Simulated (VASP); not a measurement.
# Gap of BN, level by level, part 3 of 3

Wanted: bands and gap of BN from one functional after another. LASPH is on for some levels and off for others; the table marks which. The start is a cell from a database of measured crystal structures.

VASP 6.6.1, plane waves and PAW; the level of theory is named at each step.

Still holding for the runs below: The k-mesh is coarse for unscreened exact exchange, which converges slowly with it.

So far, least gap on mesh and path (eV): step 2 (bands, level LDA) 4.05; step 9 (bands, level HSE06) 5.58; step 10 (bands, level B3LYP) 5.97; step 12 (bands, level r2SCAN-EpsX, ε∞ used 4.053) 6.68; step 13 (bands, level r2SCANh) 5.58.

### 14. Bands with PBE0

This step: PBE0; plane waves and PAW (B, N) (VASP 6.6.1).

PBE0 keeps a quarter of exact exchange at all ranges; it tends to overshoot small gaps.

File INCAR:

```
SYSTEM = BN
PREC = Accurate
ENCUT = 520
EDIFF = 1E-06
NELM = 100
ISMEAR = 0
SIGMA = 0.02
LREAL = .FALSE.
ALGO = Normal
LHFCALC = .TRUE.
AEXX = 0.25
GGA = PE
LASPH = .TRUE.
NBANDS = 14
PRECFOCK = Fast
HFRCUT = -1
LORBIT = 11
LWAVE = .FALSE.
LCHARG = .FALSE.
KPAR = 8
```

File POSCAR:

```
BN
1.0
    2.5039900000      0.0000000000      0.0000000000
   -1.2519950000      2.1685189508      0.0000000000
    0.0000000000      0.0000000000      6.6612000000
B N
2 2
Direct
    0.3333333333      0.6666666667      0.2500000000
    0.6666666667      0.3333333333      0.7500000000
    0.3333333333      0.6666666667      0.7500000000
    0.6666666667      0.3333333333      0.2500000000
```

File KPOINTS:

```
Automatic mesh
0
Gamma
6 6 2
0 0 0
```

File KPOINTS_OPT:

```
Line mode
6
Line-mode
Reciprocal
  0.00000000   0.00000000   0.00000000 GAMMA
  0.50000000   0.00000000   0.00000000 M

  0.50000000   0.00000000   0.00000000 M
  0.33333333   0.33333333   0.00000000 K

  0.33333333   0.33333333   0.00000000 K
  0.00000000   0.00000000   0.00000000 GAMMA

  0.00000000   0.00000000   0.00000000 GAMMA
  0.00000000   0.00000000   0.50000000 A

  0.00000000   0.00000000   0.50000000 A
  0.50000000   0.00000000   0.50000000 L

  0.50000000   0.00000000   0.50000000 L
  0.33333333   0.33333333   0.50000000 H

  0.33333333   0.33333333   0.50000000 H
  0.00000000   0.00000000   0.50000000 A

  0.50000000   0.00000000   0.50000000 L
  0.50000000   0.00000000   0.00000000 M

  0.33333333   0.33333333   0.00000000 K
  0.33333333   0.33333333   0.50000000 H
```

PAW data sets: B and N (PBE family, release 64).

Launch:

```bash
$ mpirun -np 8 vasp_std
```

Wall time 1.7 min (8 MPI ranks of AMD EPYC 7R43, shared host); peak memory 1.2 GiB; 14 min of CPU time.

The electronic bands at the labelled points (eV, zero at the valence-band top; v1 is the highest filled band, c1 the lowest empty one):

| point | v4 | v3 | v2 | v1 | c1 | c2 | c3 | c4 |
| --- | --- | --- | --- | --- | --- | --- | --- | --- |
| Γ | -1.62 | -1.62 | -1.58 | -1.58 | 7.12 | 12.72 | 14.04 | 14.06 |
| 0.60 of the way | -4.28 | -3.82 | -3.75 | -2.33 | 9.73 | 10.03 | 10.76 | 12.71 |
| M | -4.67 | -4.60 | -1.58 | -0.53 | 6.31 | 7.81 | 11.80 | 12.26 |
| 0.40 of the way | -5.68 | -5.60 | -1.25 | -0.31 | 6.49 | 7.70 | 13.03 | 13.74 |
| K | -8.01 | -8.01 | -0.11 | -0.11 | 7.01 | 7.01 | 12.72 | 15.62 |
| 0.40 of the way | -5.31 | -5.25 | -3.49 | -1.68 | 9.51 | 9.82 | 10.77 | 15.18 |
| Γ | -1.62 | -1.62 | -1.58 | -1.58 | 7.12 | 12.72 | 14.04 | 14.04 |
| 0.40 of the way | -1.61 | -1.61 | -1.58 | -1.58 | 7.59 | 12.00 | 14.06 | 14.06 |
| A | -1.60 | -1.60 | -1.60 | -1.60 | 9.66 | 9.66 | 14.11 | 14.11 |
| 0.60 of the way | -3.78 | -3.78 | -3.38 | -3.38 | 9.90 | 9.90 | 12.36 | 12.36 |
| L | -4.64 | -4.64 | -1.03 | -1.03 | 6.80 | 6.80 | 12.24 | 12.24 |
| 0.40 of the way | -5.65 | -5.65 | -0.75 | -0.75 | 6.86 | 6.86 | 13.69 | 13.69 |
| H | -8.02 | -8.02 | -0.03 | -0.03 | 6.77 | 6.77 | 14.01 | 14.01 |
| 0.40 of the way | -5.28 | -5.28 | -2.64 | -2.64 | 9.40 | 9.40 | 13.53 | 13.53 |
| A | -1.60 | -1.60 | -1.60 | -1.60 | 9.66 | 9.66 | 14.11 | 14.11 |
| jump to L | -4.64 | -4.64 | -1.03 | -1.03 | 6.80 | 6.80 | 12.24 | 12.24 |
| 0.40 of the way | -4.66 | -4.62 | -1.36 | -0.73 | 6.45 | 7.32 | 12.06 | 12.28 |
| M | -4.67 | -4.60 | -1.58 | -0.53 | 6.31 | 7.81 | 11.80 | 12.26 |
| jump to K | -8.01 | -8.01 | -0.11 | -0.11 | 7.01 | 7.01 | 12.72 | 15.62 |
| 0.40 of the way | -8.01 | -8.01 | -0.08 | -0.08 | 6.92 | 6.92 | 12.94 | 15.62 |
| H | -8.02 | -8.02 | -0.03 | -0.03 | 6.77 | 6.77 | 14.01 | 14.01 |

Of the projections kept (B, N), the largest for each band there; the rest of the weight can lie on other orbitals:

| point | v4 | v3 | v2 | v1 | c1 | c2 | c3 | c4 |
| --- | --- | --- | --- | --- | --- | --- | --- | --- |
| Γ | N 0.69 | N 0.69 | N 0.70 | N 0.70 | N 1.00 | N 0.98 | B 0.82 | B 0.82 |
| M | N 0.59 | N 0.59 | N 0.84 | N 0.93 | B 0.99 | B 0.75 | B 0.53 | B 0.72 |
| K | B 0.53 | B 0.53 | N 0.99 | N 0.99 | B 0.95 | B 0.95 | - | N 0.81 |
| Γ | N 0.69 | N 0.69 | N 0.70 | N 0.70 | N 1.00 | N 0.98 | B 0.82 | B 0.82 |
| A | N 0.69 | N 0.69 | N 0.69 | N 0.69 | N 0.96 | N 0.96 | B 0.82 | B 0.82 |
| L | N 0.59 | N 0.59 | N 0.88 | N 0.88 | B 0.87 | B 0.87 | B 0.67 | B 0.67 |

The gap is 6.31 eV, indirect. Against LDA that is +2.26 eV; this run took 9.0 times the core time, on fewer points of the path.

### 15. The ladder as a table

This step: ladder of functionals on one cell; plane waves and PAW (VASP 6.6.1).

This step runs nothing: it gathers the runs above.

A gap of 0 means none; cost is the wall time of each run, as given at its step, times its ranks, without the set-up around it; LASPH differs between rows, which moves results and costs too. Results by level, by row:

| level | gap (eV) | least direct gap (eV) | pressure (GPa) | cost (core minutes) | LASPH |
| --- | --- | --- | --- | --- | --- |
| LDA | 4.046 | 4.505 | -3.72 | 1.52 | off |
| PBEsol | 4.12 | 4.562 | 0.82 | 1.65 | off |
| PBE | 4.235 | 4.635 | 3.47 | 1.68 | off |
| r2SCAN | 4.837 | 5.316 | -0.2 | 6 | on |
| TB-mBJ | 6 | 6.405 | - | 3.6 | on |
| SCAN | 4.745 | 5.229 | -1.57 | 6.67 | on |
| HSE06 | 5.581 | 6.071 | - | 16 | on |
| B3LYP | 5.97 | 6.421 | - | 16.5 | on |
| r2SCAN-EpsX | 6.677 | 7.194 | - | 16.8 | on |
| r2SCANh | 5.582 | 6.074 | - | 16.5 | on |
| PBE0 | 6.31 | 6.793 | - | 13.7 | on |

### 16. Results

* gap, LDA: 4.05 eV
* gap, PBEsol: 4.12 eV
* gap, PBE: 4.23 eV
* gap, r2SCAN: 4.84 eV
* gap, TB-mBJ: 6.00 eV
* gap, SCAN: 4.74 eV
* gap, HSE06: 5.58 eV
* gap, B3LYP: 5.97 eV
* gap, r2SCAN-EpsX: 6.68 eV
* gap, r2SCANh: 5.58 eV
* gap, PBE0: 6.31 eV

For BN the functional decides between a gap of 4.05 eV (LDA) and 6.68 eV (r2SCAN-EpsX), while across these levels the cost spans a factor of 11. HSE06 moves the gap by +1.35 eV from PBE, at about 9.5 times the core time, though on fewer points of the path. On r2SCAN the gap grows with the share of exact exchange: 4.84 eV at none, 5.58 eV at 0.10, 6.68 eV at 0.25. PBE0 and HSE06 hold the same share of exact exchange; keeping its long-range part moves the gap by +0.73 eV, a figure that converges slowly with the mesh. TB-mBJ lands +0.42 eV from HSE06 at 22 % of its cost. All levels use one geometry and one mesh, kept coarse to afford the hybrids, so no gap here is fully converged. Costs come from a shared host, and the hybrids use PRECFOCK = Fast. These are single-particle gaps of a static lattice, without excitons or temperature. LASPH is on for some levels and off for others, so differences between them are not the functional's alone.

[Lines on the potential files, build, host, timing and source positions are cut from VASP's logs without a mark.]

[Logs are printed without paths, hosts, clocks, repeated set-up lines and the standing remarks that a program may print on its own settings, such as how far it seeks lower states.]

[Hosts, paths, dates, database ids (printed as entryN), source tags and the programs' standing remarks are cut or masked in the printed files.]

[A measured line is paired with the nearest computed mode of its activity, which favours agreement.]

[In band tables of VASP the shares of atoms and orbitals are scaled to a sum of 1 inside the atoms' spheres.]
